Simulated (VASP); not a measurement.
# TaRu (P4/mmm) in VASP: single point with r2SCAN

Aim: the single point of TaRu with r2SCAN.

Program: VASP 6.6.1. These are calculated values, not measurements. Logs are shortened: lines on timing, memory, paths and dates and some standing lists are left out, and cuts for length are marked.

## 1. The cell of the first run

Symmetry: P4/mmm, No. 123, tetragonal system. The conventional cell has a = 2.809 Å, b = 2.809 Å, c = 3.118 Å, α = 90.00°, β = 90.00°, γ = 90.00°. Within 3.3 Å of Ta (site symmetry 4/mmm) lie 8 Ru at 2.52 Å and 6 Ta at 2.81 to 3.12 Å. Ru (site symmetry 4/mmm) has 8 Ta at 2.52 Å and 6 Ru at 2.81 to 3.12 Å within 3.3 Å.

## 2. Single point, r2SCAN (strain -0.080 along x and y, -0.080 along z)

The input, POSCAR:

```
TaRu
1.0
    2.8087600000      0.0000000000      0.0000000000
    0.0000000000      2.8087600000      0.0000000000
    0.0000000000      0.0000000000      3.1178800000
Ta Ru
1 1
Direct
    0.5000000000      0.5000000000      0.5000000000
    0.0000000000      0.0000000000      0.0000000000
```

The input, INCAR.step1:

```
ALGO = Normal
EDIFF = 1E-4
ENCUT = 520
GGA = PE
ISMEAR = 0
LASPH = T
LCHARG = F
LREAL = F
LWAVE = T
NBANDS = 20
NELM = 60
PREC = Accurate
SIGMA = 0.15
```

The input, INCAR.step2:

```
ALGO = Normal
EDIFF = 1E-6
ENCUT = 520
ISIF = 2
ISMEAR = 0
ISTART = 1
LASPH = T
LCHARG = F
LMIXTAU = T
LREAL = F
LWAVE = F
METAGGA = R2SCAN
NBANDS = 20
NELM = 60
PREC = Accurate
SIGMA = 0.15
```

The input, KPOINTS:

```
k-points
0
Gamma
  16 16 14
```

Potentials or basis: VASP PAW PBE potentials, release 64 (Ta_pv, Ru_pv).

The run is started by

```
$ cat potpaw_PBE.64/Ta_pv/POTCAR potpaw_PBE.64/Ru_pv/POTCAR > POTCAR
$ cp INCAR.step1 INCAR
$ mpirun -np 1 vasp_std > vasp.out
$ cp INCAR.step2 INCAR
$ mpirun -np 1 vasp_std > vasp.out
```

OUTCAR:

```text
EDIFF = 1E-6
   ENCUT = 520
   ISIF = 2
   ISMEAR = 0
   ISTART = 1
   LASPH = T
   LREAL = F
   METAGGA = R2SCAN
   NELM = 60
   PREC = Accurate

 ion  position               nearest neighbor table
   1  0.500  0.500  0.500-   2 2.52   2 2.52   2 2.52   2 2.52   2 2.52   2 2.52   2 2.52   2 2.52

   2  0.000  0.000  0.000-   1 2.52   1 2.52   1 2.52   1 2.52   1 2.52   1 2.52   1 2.52   1 2.52

  LATTYP: Found a simple tetragonal cell.
 ALAT       =     2.8087600000
 C/A-ratio  =     1.1100556829

  Lattice vectors:

 A1 = (   2.8087600000,   0.0000000000,   0.0000000000)
 A2 = (   0.0000000000,   2.8087600000,   0.0000000000)
 A3 = (   0.0000000000,   0.0000000000,   3.1178800000)

Analysis of symmetry for initial positions (statically):
=====================================================================
 Subroutine PRICEL returns:
 Original cell was already a primitive cell.

 Routine SETGRP: Setting up the symmetry group for a
 simple tetragonal supercell.

 Subroutine GETGRP returns: Found 16 space group operations
 (whereof 16 operations were pure point group operations)
 out of a pool of 16 trial point group operations.

The static configuration has the point symmetry D_4h.

Analysis of symmetry for dynamics (positions and initial velocities):
=====================================================================
 Subroutine PRICEL returns:
 Original cell was already a primitive cell.

 Routine SETGRP: Setting up the symmetry group for a
 simple tetragonal supercell.

 Subroutine GETGRP returns: Found 16 space group operations
 (whereof 16 operations were pure point group operations)
 out of a pool of 16 trial point group operations.

The dynamic configuration has the point symmetry D_4h.

 Subroutine INISYM returns: Found 16 space group operations
 (whereof 16 operations are pure point group operations),
 and found     1 'primitive' translations

----------------------------------------------------------------------------------------

                                     Primitive cell

  volume of cell :      24.5974

  direct lattice vectors                    reciprocal lattice vectors
     2.808760000  0.000000000  0.000000000     0.356028995  0.000000000  0.000000000
     0.000000000  2.808760000  0.000000000     0.000000000  0.356028995  0.000000000
     0.000000000  0.000000000  3.117880000     0.000000000  0.000000000  0.320730753

  length of vectors
[... 80 lines left out ...]
   ENCUT  =  520.0 eV  38.22 Ry    6.18 a.u.   5.22  5.22  5.80*2*pi/ulx,y,z
   NELM   =     60;   NELMIN=  2; NELMDL=  0     # of ELM steps
   EDIFF  = 0.1E-05   stopping-criterion for ELM
   LREAL  =      F    real-space projection
   EDIFFG = 0.1E-04   stopping-criterion for IOM
   NSW    =      0    number of steps for IOM
   IBRION =     -1    ionic relax: 0-MD 1-quasi-New 2-CG
   NFREE  =      0    steps in history (QN), initial steepest desc. (CG)
   ISIF   =      2    stress and relaxation
   ISYM   =      2    0-nonsym 1-usesym 2-fastsym
   POTIM  = 0.5000    time-step for ionic-motion
   TEBEG  =    0.0;   TEEND  =   0.0 temperature during run
   PSTRESS=    0.0 pullay stress
   NELECT =      25.0000    total number of electrons
   NUPDOWN=      -1.0000    fix difference up-down
   EMIN   =  10.00;   EMAX   =-10.00  energy-range for DOS
   EFERMI =   0.00;   METHOD = LEGACY
   ISMEAR =     0;   SIGMA  =   0.15  broadening in eV -4-tet -1-fermi 0-gaus
   EFERMI_NEDOS =   21; number of points for ismear=-14 and -15
   IALGO  =     38    algorithm
   IMIX   =      4    mixing-type and parameters
     AMIX     =   0.40;   BMIX     =  1.00
     AMIX_MAG =   1.60;   BMIX_MAG =  1.00
  volume/ion in A,a.u.               =      12.30        83.00
  Fermi-wavevector in a.u.,A,eV,Ry     =   1.645983  3.110456 36.861710  2.709259
  Thomas-Fermi vector in A             =   2.735688
   LORBIT       =      0    0 simple, 1 ext, 2 COOP (PROOUT), +10 PAW based schemes
   METAGGA = R2SCAN    functional components
   LHFCALC =     F    Hartree Fock is set to
   AEXX    =    0.0000 exact exchange contribution
   IVDW    =     0    specifies the selected vdW correction
   LEPSILON=     F    determine dielectric tensor
   LRPA    =     F    only Hartree local field effects (RPA)
 non-spin polarized calculation
 Gauss-broadening in eV      SIGMA  =   0.15
  energy-cutoff  :      520.00
  volume of cell :       24.60
 maximum number of plane-waves:       684
 NGX is ok and might be reduce to    24
   NGX = 11   NGY = 11   NGZ = 11

 number of electron      25.0000000 magnetization

 Free energy of the ion-electron system (eV)
  ---------------------------------------------------
  ext. energy  EPLUGINS =         0.00000000
  ---------------------------------------------------
  free energy    TOTEN  =       -72.72355926 eV

  energy without entropy =      -72.70787456  energy(sigma->0) =      -72.71571691

 E-fermi :  12.9049     XC(G=0): -16.1506

 val. band max:       12.8886711799   @ k =   0.1875   0.0625   0.2143
 cond. band min:      12.9105029817   @ k =   0.3750   0.0625   0.2143
 fundamental gap:      0.0218318018
 Fermi energy:        12.9048822359

 k-point     1 :       0.0000    0.0000    0.0000
  band No.  band energies     occupation
      1     -32.1143      2.00000
      2     -31.8862      2.00000
      3     -31.8862      2.00000
      4     -22.8215      2.00000
      5     -22.5537      2.00000
      6     -22.5537      2.00000
[... 541 lines left out ...]
     19      21.6753      0.00000
     20      24.2429      0.00000

 [... further k-points ...]

------------------------ aborting loop because EDIFF is reached ----------------------------------------

  FORCE on cell =-STRESS in cart. coord.  units (eV):
  Direction    XX          YY          ZZ          XY          YZ          ZX
  --------------------------------------------------------------------------------------
  -------------------------------------------------------------------------------------
  Total       17.4358143     17.4358143     17.1707836      0.0000000      0.0000000      0.0000000
  in kB     1135.7013886   1135.7013886   1118.4383189      0.0000000      0.0000000      0.0000000
  external PRESSURE =    1129.9470321 kB  Pullay stress =       0.0000000 kB

 VOLUME and BASIS-vectors are now :
 -----------------------------------------------------------------------------
  energy-cutoff  :      520.00
  volume of cell :       24.60
      direct lattice vectors                 reciprocal lattice vectors
     2.808760000  0.000000000  0.000000000     0.356028995  0.000000000  0.000000000
     0.000000000  2.808760000  0.000000000     0.000000000  0.356028995  0.000000000
     0.000000000  0.000000000  3.117880000     0.000000000  0.000000000  0.320730753

 POSITION                                       TOTAL-FORCE (eV/Angst)
 -----------------------------------------------------------------------------------
      1.40438      1.40438      1.55894         0.000000      0.000000      0.000000
      0.00000      0.00000      0.00000         0.000000      0.000000      0.000000
 -----------------------------------------------------------------------------------
    total drift:                                0.000000      0.000000     -0.000000

  FREE ENERGIE OF THE ION-ELECTRON SYSTEM (eV)
  ---------------------------------------------------
  free  energy   TOTEN  =       -72.7235592634 eV

  energy  without entropy=      -72.7078745572  energy(sigma->0) =      -72.71571691
```

It took 5.9 min on 1 thread of Intel Xeon Platinum 8259CL at 2.50GHz (Skylake/Cascade Lake), shared host; peak memory 0.29 GiB.

What came out:

```yaml
Free_energy: -72.7236 eV
Pressure: 113.0 GPa
Band_gap_on_the_k_mesh: zero (an odd number of electrons rules out a gap without spin polarisation)
```

Levels at points of the mesh, in eV from the Fermi level:
| k point | band 10 | band 11 | band 12 | band 13 | band 14 | band 15 |
| --- | --- | --- | --- | --- | --- | --- |
| (0.00, 0.00, 0.00) | -3.49 | -3.49 | -2.21 | 0.47 | 2.49 | 6.13 |
| (0.50, 0.00, 0.00) | -3.64 | -3.47 | -2.89 | -1.83 | -1.12 | 0.39 |
| (0.50, 0.50, 0.00) | -6.71 | 0.65 | 1.88 | 2.55 | 2.55 | 4.15 |
| (0.00, 0.00, 0.50) | -4.11 | -2.57 | -2.57 | -1.23 | 0.61 | 0.90 |
| (0.50, 0.00, 0.50) | -5.10 | -1.15 | 1.07 | 1.37 | 1.37 | 1.57 |
| (0.50, 0.50, 0.50) | -4.47 | -3.47 | -3.47 | -0.40 | 0.72 | 5.32 |

Caveat: the cell differs from its parent crystal (strain -0.080 along x and y, -0.080 along z); the cell stands under pressure; the PAW data sets were made with another functional, which shifts forces and pressure a little; spin-orbit coupling is left out, which moves the levels of the heavy elements.
